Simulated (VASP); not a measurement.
# ScB2 (P6/mmm) in VASP: notebook

Aim: see how the results for ScB2 move with the level of theory and the settings. Levels: PBEsol, PBE. Tasks: single point.

Everything below comes from runs of VASP 6.6.1. Logs are shortened: lines on timing, memory, paths and dates and some standing lists are left out, and cuts for length are marked.

## (1) The cell of the first run

It takes space group P6/mmm (No. 191, hexagonal). Conventional cell: a = 2.982 Å, b = 2.982 Å, c = 3.649 Å, α = 90.00°, β = 90.00°, γ = 120.00°. Sc (site symmetry 6/mmm) is surrounded by 12 B at 2.51 Å. B (site symmetry -6m2) is surrounded by 3 B at 1.72 Å.

## (2) Single point, PBEsol (strained and moved within the space group)

Contents of INCAR:

```
ALGO = Normal ; EDIFF = 1E-6
ENCUT = 520 ; GGA = PS
ISIF = 2 ; ISMEAR = 0
LASPH = T ; LCHARG = F
LREAL = F ; LWAVE = F
NBANDS = 16 ; NELM = 100
PREC = Accurate ; SIGMA = 0.1
```

Contents of KPOINTS:

```
k-points
0
Gamma
  15 15 12
```

Contents of POSCAR:

```
ScB2
1.0
    2.9819789910      0.0000000000      0.0000000000
   -1.4909894956      2.5824695598      0.0000000000
    0.0000000000      0.0000000000      3.6490432000
Sc B
1 2
Direct
    0.0000000000      0.0000000000      0.0000000000
    0.3333333333      0.6666666667      0.5000000000
    0.6666666667      0.3333333333      0.5000000000
```

Potentials or basis: VASP PAW PBE potentials, release 64 (Sc_sv, B).

Launch:

```console
cat potpaw_PBE.64/Sc_sv/POTCAR potpaw_PBE.64/B/POTCAR > POTCAR
mpirun -np 1 vasp_std > vasp.out
```

OUTCAR:

```text
EDIFF = 1E-6
   ENCUT = 520
   GGA = PS
   ISIF = 2
   ISMEAR = 0
   LASPH = T
   LREAL = F
   NELM = 100
   PREC = Accurate

 ion  position               nearest neighbor table
   1  0.000  0.000  0.000-   2 2.51   3 2.51   2 2.51   3 2.51   3 2.51   3 2.51   2 2.51   2 2.51
                             3 2.51   3 2.51   2 2.51   2 2.51
   2  0.333  0.667  0.500-   3 1.72   3 1.72   3 1.72   1 2.51   1 2.51   1 2.51   1 2.51   1 2.51
                             1 2.51
   3  0.667  0.333  0.500-   2 1.72   2 1.72   2 1.72   1 2.51   1 2.51   1 2.51   1 2.51   1 2.51
                             1 2.51

  LATTYP: Found a hexagonal cell.
 ALAT       =     2.9819789910
 C/A-ratio  =     1.2236984939

  Lattice vectors:

 A1 = (   2.9819789910,   0.0000000000,   0.0000000000)
 A2 = (  -1.4909894956,   2.5824695598,   0.0000000000)
 A3 = (   0.0000000000,   0.0000000000,   3.6490432000)

Analysis of symmetry for initial positions (statically):
=====================================================================
 Subroutine PRICEL returns:
 Original cell was already a primitive cell.

 Routine SETGRP: Setting up the symmetry group for a
 hexagonal supercell.

 Subroutine GETGRP returns: Found 24 space group operations
 (whereof 24 operations were pure point group operations)
 out of a pool of 24 trial point group operations.

The static configuration has the point symmetry D_6h.

Analysis of symmetry for dynamics (positions and initial velocities):
=====================================================================
 Subroutine PRICEL returns:
 Original cell was already a primitive cell.

 Routine SETGRP: Setting up the symmetry group for a
 hexagonal supercell.

 Subroutine GETGRP returns: Found 24 space group operations
 (whereof 24 operations were pure point group operations)
 out of a pool of 24 trial point group operations.

The dynamic configuration has the point symmetry D_6h.

 Subroutine INISYM returns: Found 24 space group operations
 (whereof 24 operations are pure point group operations),
 and found     1 'primitive' translations

----------------------------------------------------------------------------------------

                                     Primitive cell

  volume of cell :      28.1008

  direct lattice vectors                    reciprocal lattice vectors
     2.981978991  0.000000000  0.000000000     0.335347768  0.193613124  0.000000000
    -1.490989496  2.582469560  0.000000000     0.000000000  0.387226249  0.000000000
     0.000000000  0.000000000  3.649043200     0.000000000  0.000000000  0.274044440

  length of vectors
     2.981978991  2.981978991  3.649043200     0.387226249  0.387226249  0.274044440

  position of ions in fractional coordinates (direct lattice)
     0.000000000  0.000000000  0.000000000
     0.333333333  0.666666667  0.500000000
     0.666666667  0.333333333  0.500000000

  ion indices of the primitive-cell ions
   primitive index   ion index
                 1           1
                 2           2
                 3           3

----------------------------------------------------------------------------------------

 KPOINTS: k-points

Automatic generation of k-mesh.
 Grid dimensions read from file:
 generate k-points for:   15   15   12

 Generating k-lattice:

  Cartesian coordinates                     Fractional coordinates (reciprocal lattice)
     0.022356518  0.012907542  0.000000000     0.066666667  0.000000000  0.000000000
     0.000000000  0.025815083  0.000000000     0.000000000  0.066666667  0.000000000
     0.000000000  0.000000000  0.022837037     0.000000000  0.000000000  0.083333333

  Length of vectors
     0.025815083  0.025815083  0.022837037

  Shift w.r.t. Gamma in fractional coordinates (k-lattice)
     0.000000000  0.000000000  0.000000000

 Subroutine IBZKPT returns following result:
 ===========================================

 Found    189 irreducible k-points:

 Following reciprocal coordinates:
            Coordinates               Weight
  0.000000  0.000000  0.000000      1.000000
  0.066667  0.000000  0.000000      6.000000
  0.133333  0.000000  0.000000      6.000000
  0.200000  0.000000  0.000000      6.000000
  0.266667  0.000000  0.000000      6.000000
  0.333333  0.000000  0.000000      6.000000
[... 16 lines left out ...]
  0.333333  0.200000  0.000000     12.000000
  0.400000  0.200000  0.000000      6.000000
 [... further k-points ...]
   k-points           NKPTS =    189   k-points in BZ     NKDIM =    189   number of bands    NBANDS=     16
   number of dos      NEDOS =    301   number of ions     NIONS =      3
   total plane-waves  NPLWV =  16128
   dimension x,y,z NGX =    24 NGY =   24 NGZ =   28
   dimension x,y,z NGXF=    48 NGYF=   48 NGZF=   56
   ions per type =               1   2
   NGX,Y,Z   is equivalent  to a cutoff of  13.38, 13.38, 12.76 a.u.
   NGXF,Y,Z  is equivalent  to a cutoff of  26.76, 26.76, 25.51 a.u.
 SYSTEM =  unknown system
   PREC   = accura    normal or accurate (medium, high low for compatibility)
   ISTART =      0    job   : 0-new  1-cont  2-samecut
   ICHARG =      2    charge: 1-file 2-atom 10-const
   ISPIN  =      1    spin polarized calculation?
   LNONCOLLINEAR =      F non collinear calculations
   LSORBIT =      F    spin-orbit coupling
   LASPH  =      T    aspherical Exc in radial PAW
   ENCUT  =  520.0 eV  38.22 Ry    6.18 a.u.   5.54  5.54  6.78*2*pi/ulx,y,z
   NELM   =    100;   NELMIN=  2; NELMDL= -5     # of ELM steps
   EDIFF  = 0.1E-05   stopping-criterion for ELM
   LREAL  =      F    real-space projection
   EDIFFG = 0.1E-04   stopping-criterion for IOM
   NSW    =      0    number of steps for IOM
   IBRION =     -1    ionic relax: 0-MD 1-quasi-New 2-CG
   NFREE  =      0    steps in history (QN), initial steepest desc. (CG)
   ISIF   =      2    stress and relaxation
   ISYM   =      2    0-nonsym 1-usesym 2-fastsym
   POTIM  = 0.5000    time-step for ionic-motion
   TEBEG  =    0.0;   TEEND  =   0.0 temperature during run
   PSTRESS=    0.0 pullay stress
   NELECT =      17.0000    total number of electrons
   NUPDOWN=      -1.0000    fix difference up-down
   EMIN   =  10.00;   EMAX   =-10.00  energy-range for DOS
   EFERMI =   0.00;   METHOD = LEGACY
   ISMEAR =     0;   SIGMA  =   0.10  broadening in eV -4-tet -1-fermi 0-gaus
   EFERMI_NEDOS =   21; number of points for ismear=-14 and -15
   IALGO  =     38    algorithm
   IMIX   =      4    mixing-type and parameters
     AMIX     =   0.40;   BMIX     =  1.00
     AMIX_MAG =   1.60;   BMIX_MAG =  1.00
  volume/ion in A,a.u.               =       9.37        63.21
  Fermi-wavevector in a.u.,A,eV,Ry     =   1.384580  2.616478 26.083227  1.917063
  Thomas-Fermi vector in A             =   2.509071
   LORBIT       =      0    0 simple, 1 ext, 2 COOP (PROOUT), +10 PAW based schemes
   GGA     = PS    functional components
   LHFCALC =     F    Hartree Fock is set to
   AEXX    =    0.0000 exact exchange contribution
   IVDW    =     0    specifies the selected vdW correction
   LEPSILON=     F    determine dielectric tensor
   LRPA    =     F    only Hartree local field effects (RPA)
 non-spin polarized calculation
 Gauss-broadening in eV      SIGMA  =   0.10
  energy-cutoff  :      520.00
  volume of cell :       28.10
 maximum number of plane-waves:       782
 NGX is ok and might be reduce to    24
   NGX = 11   NGY = 11   NGZ = 13

 number of electron      17.0000002 magnetization

 Free energy of the ion-electron system (eV)
  ---------------------------------------------------
  ext. energy  EPLUGINS =         0.00000000
  ---------------------------------------------------
  free energy    TOTEN  =       -23.08944931 eV

  energy without entropy =      -23.08516314  energy(sigma->0) =      -23.08730622

 E-fermi :   6.3976     XC(G=0): -12.3210

 val. band max:        6.3931673979   @ k =   0.2667   0.0000   0.0833
 cond. band min:       6.4077810000   @ k =   0.0667   0.0000   0.2500
 fundamental gap:      0.0146136021
 Fermi energy:         6.3975785999

 k-point     1 :       0.0000    0.0000    0.0000
  band No.  band energies     occupation
      1     -41.4941      2.00000
      2     -20.3469      2.00000
      3     -19.8717      2.00000
      4     -19.8717      2.00000
      5      -5.5838      2.00000
      6       4.1008      2.00000
[... 8 lines left out ...]
     15      14.0964      0.00000
     16      15.5430      0.00000

 k-point     2 :       0.0667    0.0000    0.0000
  band No.  band energies     occupation
      1     -41.4885      2.00000
      2     -20.3400      2.00000
      3     -19.9088      2.00000
      4     -19.8796      2.00000
      5      -5.4944      2.00000
      6       4.0792      2.00000
[... 8 lines left out ...]
     15      14.5426      0.00000
     16      15.7946      0.00000

 k-point     3 :       0.1333    0.0000    0.0000
  band No.  band energies     occupation
      1     -41.4727      2.00000
      2     -20.3205      2.00000
      3     -20.0126      2.00000
      4     -19.9019      2.00000
      5      -5.2307      2.00000
      6       4.0243      2.00000
[... 8 lines left out ...]
     15      15.6410      0.00000
     16      15.8781      0.00000

 k-point     4 :       0.2000    0.0000    0.0000
  band No.  band energies     occupation
      1     -41.4492      2.00000
      2     -20.2917      2.00000
      3     -20.1624      2.00000
      4     -19.9345      2.00000
      5      -4.8040      2.00000
      6       3.9404      2.00000
[... 8 lines left out ...]
     15      15.1262      0.00000
     16      16.4634      0.00000
[... 324 lines left out ...]
 k-point    22 :       0.2667    0.2000    0.0000
  band No.  band energies     occupation
      1     -41.3705      2.00000
      2     -20.5232      2.00000
      3     -20.1950      2.00000
      4     -20.1645      2.00000
      5      -2.6056      2.00000
      6       1.2351      2.00000
[... 8 lines left out ...]
     15      15.2849      0.00000
     16      17.9327      0.00000

 k-point    23 :       0.3333    0.2000    0.0000
  band No.  band energies     occupation
      1     -41.3574      2.00000
      2     -20.5683      2.00000
      3     -20.2154      2.00000
      4     -20.1790      2.00000
      5      -1.7401      2.00000
      6       0.2344      2.00000
[... 8 lines left out ...]
     15      15.8451      0.00000
     16      17.9011      0.00000

 k-point    24 :       0.4000    0.2000    0.0000
  band No.  band energies     occupation
      1     -41.3527      2.00000
      2     -20.5835      2.00000
      3     -20.2340      2.00000
      4     -20.1733      2.00000
      5      -0.8168      2.00000
      6      -0.7472      2.00000
[... 8 lines left out ...]
     15      16.1527      0.00000
     16      17.8667      0.00000

 [... further k-points ...]

------------------------ aborting loop because EDIFF is reached ----------------------------------------

  FORCE on cell =-STRESS in cart. coord.  units (eV):
  Direction    XX          YY          ZZ          XY          YZ          ZX
  --------------------------------------------------------------------------------------
  -------------------------------------------------------------------------------------
  Total        4.5931815      4.5931815     -1.7851278     -0.0000000     -0.0000000     -0.0000000
  in kB      261.8818477    261.8818477   -101.7796858     -0.0000000     -0.0000000     -0.0000000
  external PRESSURE =     140.6613366 kB  Pullay stress =       0.0000000 kB

 VOLUME and BASIS-vectors are now :
 -----------------------------------------------------------------------------
  energy-cutoff  :      520.00
  volume of cell :       28.10
      direct lattice vectors                 reciprocal lattice vectors
     2.981978991  0.000000000  0.000000000     0.335347768  0.193613124  0.000000000
    -1.490989496  2.582469560  0.000000000     0.000000000  0.387226249  0.000000000
     0.000000000  0.000000000  3.649043200     0.000000000  0.000000000  0.274044440

 POSITION                                       TOTAL-FORCE (eV/Angst)
 -----------------------------------------------------------------------------------
      0.00000      0.00000      0.00000         0.000000      0.000000      0.000000
     -0.00000      1.72165      1.82452         0.000000      0.000000      0.000000
      1.49099      0.86082      1.82452        -0.000000      0.000000      0.000000
 -----------------------------------------------------------------------------------
    total drift:                               -0.000000      0.000000     -0.000000

  FREE ENERGIE OF THE ION-ELECTRON SYSTEM (eV)
  ---------------------------------------------------
  free  energy   TOTEN  =       -23.0894493100 eV

  energy  without entropy=      -23.0851631386  energy(sigma->0) =      -23.08730622
```

Wall time 24 s (1 thread of Intel Xeon 6975P-C (Granite Rapids), shared host); peak memory 0.2 GiB.

Results:

```
Free energy            : -23.0894 eV
Pressure               : 14.1 GPa
Band gap on the k mesh : none (metal or under the smearing width)
```

Stress tensor (GPa, compression positive):
```
 26.19   0.00   0.00
  0.00  26.19   0.00
  0.00   0.00 -10.18
```

Levels at points of the mesh, in eV from the Fermi level:
```
           k point  band 7  band 8  band 9  band 10  band 11  band 12
(0.00, 0.00, 0.00)   -0.86   -0.30   -0.30     4.47     4.47     4.68
(0.00, 0.00, 0.50)    0.95    0.95    2.25     2.55     2.55     2.81
```

Caveat: the PAW data sets were made with another functional, which shifts forces and pressure a little.

(Continued in part 2 of 2.)
